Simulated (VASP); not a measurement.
# GaAg3 (R-3m) in VASP: a series of runs, part 2 of 2

VASP 6.6.1. Earlier steps stand in the parts before.

### 3 Single point, r2SCAN

File POSCAR:

```
GaAg3
1.0
    4.0812950000      0.0408129500      0.0408129500
    0.0408129500      4.0812950000      0.0408129500
    0.0408129500      0.0408129500      4.0812950000
Ga Ag
1 3
Direct
    0.0000000000      0.0000000000      0.0000000000
    0.5000000000      0.0000000000      0.5000000000
    0.0000000000      0.5000000000      0.5000000000
    0.5000000000      0.5000000000      0.0000000000
```

File INCAR.step1:

```
SYSTEM = GaAg3
  ALGO = Normal
  EDIFF = 1E-4
  ENCUT = 520
  GGA = PE
  ISMEAR = 1
  LASPH = .True.
  LCHARG = .False.
  LREAL = .False.
  LWAVE = .True.
  NBANDS = 31
  NELM = 60
  PREC = Accurate
  SIGMA = 0.01
```

File INCAR.step2:

```
SYSTEM = GaAg3
  ALGO = Normal
  EDIFF = 1E-6
  ENCUT = 520
  ISIF = 2
  ISMEAR = 1
  ISTART = 1
  LASPH = .True.
  LCHARG = .True.
  LELF = .True.
  LMIXTAU = .True.
  LREAL = .False.
  LVHAR = .True.
  LWAVE = .False.
  METAGGA = R2SCAN
  NBANDS = 31
  NELM = 60
  PREC = Accurate
  SIGMA = 0.01
```

File KPOINTS:

```
k-points
0
Gamma
  9 9 9
  0 0 0
```

Potentials or basis: VASP PAW PBE potentials, release 64 (Ga_d, Ag).

The run is started by

```
cat potpaw_PBE.64/Ga_d/POTCAR potpaw_PBE.64/Ag/POTCAR > POTCAR
cp INCAR.step1 INCAR
mpirun -np 1 vasp_std > vasp.out
cp INCAR.step2 INCAR
mpirun -np 1 vasp_std > vasp.out
```

It took 3.8 min on 1 thread of Intel Xeon 6975P-C (Granite Rapids), shared host; peak memory 0.28 GiB.

The run converged. Its results:

```
Free energy            : -75.3869 eV
Pressure               : -0.1 GPa
Band gap on the k mesh : zero (bands 23 and 24 overlap by 3.95 eV)
```

Stress tensor (GPa, compression positive):
```
-0.14 -0.66 -0.66
-0.66 -0.14 -0.66
-0.66 -0.66 -0.14
```

Levels at points of the mesh, in eV from the Fermi level:
| k point | band 21 | band 22 | band 23 | band 24 | band 25 | band 26 |
| --- | --- | --- | --- | --- | --- | --- |
| (0.00, 0.00, 0.00) | -3.45 | -0.38 | -0.38 | -0.29 | 2.20 | 5.29 |

Caveat: the PAW data sets were made with another functional, which shifts forces and pressure a little.

### 4 Single point, r2SCAN

File POSCAR:

```
GaAg3
1.0
    4.0812950000      0.0612194250      0.0612194250
    0.0612194250      4.0812950000      0.0612194250
    0.0612194250      0.0612194250      4.0812950000
Ga Ag
1 3
Direct
    0.0000000000      0.0000000000      0.0000000000
    0.5000000000      0.0000000000      0.5000000000
    0.0000000000      0.5000000000      0.5000000000
    0.5000000000      0.5000000000      0.0000000000
```

File INCAR.step1:

```
SYSTEM = GaAg3
  PREC = Accurate
  ENCUT = 520
  ISMEAR = 1
  SIGMA = 0.01
  LREAL = .FALSE.
  LASPH = .TRUE.
  NELM = 100
  NBANDS = 31
  GGA = PE
  ALGO = Normal
  EDIFF = 1E-4
  LWAVE = .TRUE.
  LCHARG = .FALSE.
```

File INCAR.step2:

```
SYSTEM = GaAg3
  PREC = Accurate
  ENCUT = 520
  EDIFF = 1E-6
  ISMEAR = 1
  SIGMA = 0.01
  LREAL = .FALSE.
  LASPH = .TRUE.
  NELM = 100
  ALGO = Normal
  ISIF = 2
  LWAVE = .FALSE.
  LCHARG = .FALSE.
  METAGGA = R2SCAN
  LMIXTAU = .TRUE.
  NBANDS = 31
  ISTART = 1
```

File KPOINTS:

```
regular mesh
0
G
  9 9 9
  0 0 0
```

Potentials or basis: VASP PAW PBE potentials, release 64 (Ga_d, Ag).

The run is started by

```
cat potpaw_PBE.64/Ga_d/POTCAR potpaw_PBE.64/Ag/POTCAR > POTCAR
cp INCAR.step1 INCAR
mpirun -np 1 vasp_std > vasp.out
cp INCAR.step2 INCAR
mpirun -np 1 vasp_std > vasp.out
```

OUTCAR:

```text
SYSTEM = GaAg3
   PREC = Accurate
   ENCUT = 520
   EDIFF = 1E-6
   ISMEAR = 1
   LREAL = .FALSE.
   LASPH = .TRUE.
   NELM = 100
   ISIF = 2
   METAGGA = R2SCAN
   ISTART = 1

 ion  position               nearest neighbor table
   1  0.000  0.000  0.000-   2 2.84   3 2.84   3 2.84   4 2.84   2 2.84   4 2.84   2 2.93   3 2.93
                             3 2.93   4 2.93   2 2.93   4 2.93
   2  0.500  0.000  0.500-   1 2.84   4 2.84   3 2.84   4 2.84   1 2.84   3 2.84   1 2.93   4 2.93
[... 1015 lines left out ...]
     31      17.2945      0.00000

 [... further k-points ...]
[... 5 lines left out ...]
  --------------------------------------------------------------------------------------
  -------------------------------------------------------------------------------------
  Total        0.0401981      0.0401981      0.0401981     -0.4499049     -0.4499049     -0.4499049
  in kB        0.9480084      0.9480084      0.9480084    -10.6103006    -10.6103006    -10.6103006
  external PRESSURE =       0.9480084 kB  Pullay stress =       0.0000000 kB

 VOLUME and BASIS-vectors are now :
 -----------------------------------------------------------------------------
  energy-cutoff  :      520.00
  volume of cell :       67.94
      direct lattice vectors                 reciprocal lattice vectors
     4.081295000  0.061219425  0.061219425     0.245128947 -0.003622595 -0.003622595
     0.061219425  4.081295000  0.061219425    -0.003622595  0.245128947 -0.003622595
     0.061219425  0.061219425  4.081295000    -0.003622595 -0.003622595  0.245128947

 POSITION                                       TOTAL-FORCE (eV/Angst)
 -----------------------------------------------------------------------------------
      0.00000      0.00000      0.00000        -0.000000     -0.000000      0.000000
      2.07126      0.06122      2.07126        -0.000000     -0.000000     -0.000000
      0.06122      2.07126      2.07126        -0.000000      0.000000      0.000000
      2.07126      2.07126      0.06122         0.000000      0.000000      0.000000
 -----------------------------------------------------------------------------------
    total drift:                                0.000000      0.000000     -0.000000

  FREE ENERGIE OF THE ION-ELECTRON SYSTEM (eV)
  ---------------------------------------------------
  free  energy   TOTEN  =       -75.3766232686 eV

  energy  without entropy=      -75.3766320918  energy(sigma->0) =      -75.37662621
```

OSZICAR.step1:

```text
N       E                     dE             d eps       ncg     rms          rms(c)
DAV:   1     0.359158935554E+03    0.35916E+03   -0.22732E+04  5916   0.211E+03
DAV:   2     0.151219024451E+02   -0.34404E+03   -0.32142E+03  5397   0.490E+02
DAV:   3    -0.115593141677E+02   -0.26681E+02   -0.26282E+02  5956   0.111E+02
DAV:   4    -0.120912678753E+02   -0.53195E+00   -0.53167E+00  5847   0.158E+01
DAV:   5    -0.121004285564E+02   -0.91607E-02   -0.91602E-02  6139   0.204E+00    0.975E+00
DAV:   6    -0.110683475032E+02    0.10321E+01   -0.34468E+00  5690   0.153E+01    0.670E+00
DAV:   7    -0.110354875248E+02    0.32860E-01   -0.77041E-02  6056   0.294E+00    0.374E+00
DAV:   8    -0.110199808452E+02    0.15507E-01   -0.94524E-03  7651   0.890E-01    0.164E-01
DAV:   9    -0.110195401364E+02    0.44071E-03   -0.23231E-03  6272   0.619E-01    0.412E-02
DAV:  10    -0.110195245303E+02    0.15606E-04   -0.15439E-04  3860   0.160E-01
   1 F= -.11019525E+02 E0= -.11019504E+02  d E =-.612497E-04
```

It took 3.7 min on 1 thread of Intel Xeon 6975P-C (Granite Rapids), shared host; peak memory 0.28 GiB.

What came out:

```yaml
Free_energy: -75.3766 eV
Pressure: 0.1 GPa
Band_gap_on_the_k_mesh: zero (bands 23 and 24 overlap by 3.97 eV)
```

Levels at points of the mesh, in eV from the Fermi level:
| k point | band 21 | band 22 | band 23 | band 24 | band 25 | band 26 |
| --- | --- | --- | --- | --- | --- | --- |
| (0.00, 0.00, 0.00) | -3.40 | -0.36 | -0.36 | -0.22 | 2.25 | 5.34 |

Caveat: the PAW data sets were made with another functional, which shifts forces and pressure a little.

### 5 Summary

```csv
cell,gap on the mesh (eV),pressure (GPa)
"a = 4.081 Å, angles 89.4°, 4 atoms",none,-0.3
"a = 4.082 Å, angles 88.8°, 4 atoms",none,-0.1
"a = 4.082 Å, angles 88.3°, 4 atoms",none,0.1
```

Alike in all rows: task single point; level r2SCAN; potentials or basis VASP PAW PBE potentials, release 64 (Ga_d, Ag); no spin polarisation; k mesh 9 × 9 × 9; cutoff (eV) 520; smearing methfessel-paxton 0.01 eV.

Caveats: the PAW data sets were made with another functional, which shifts forces and pressure a little.

Total energies depend on the potentials used, so only differences within one code and one set of settings carry meaning.
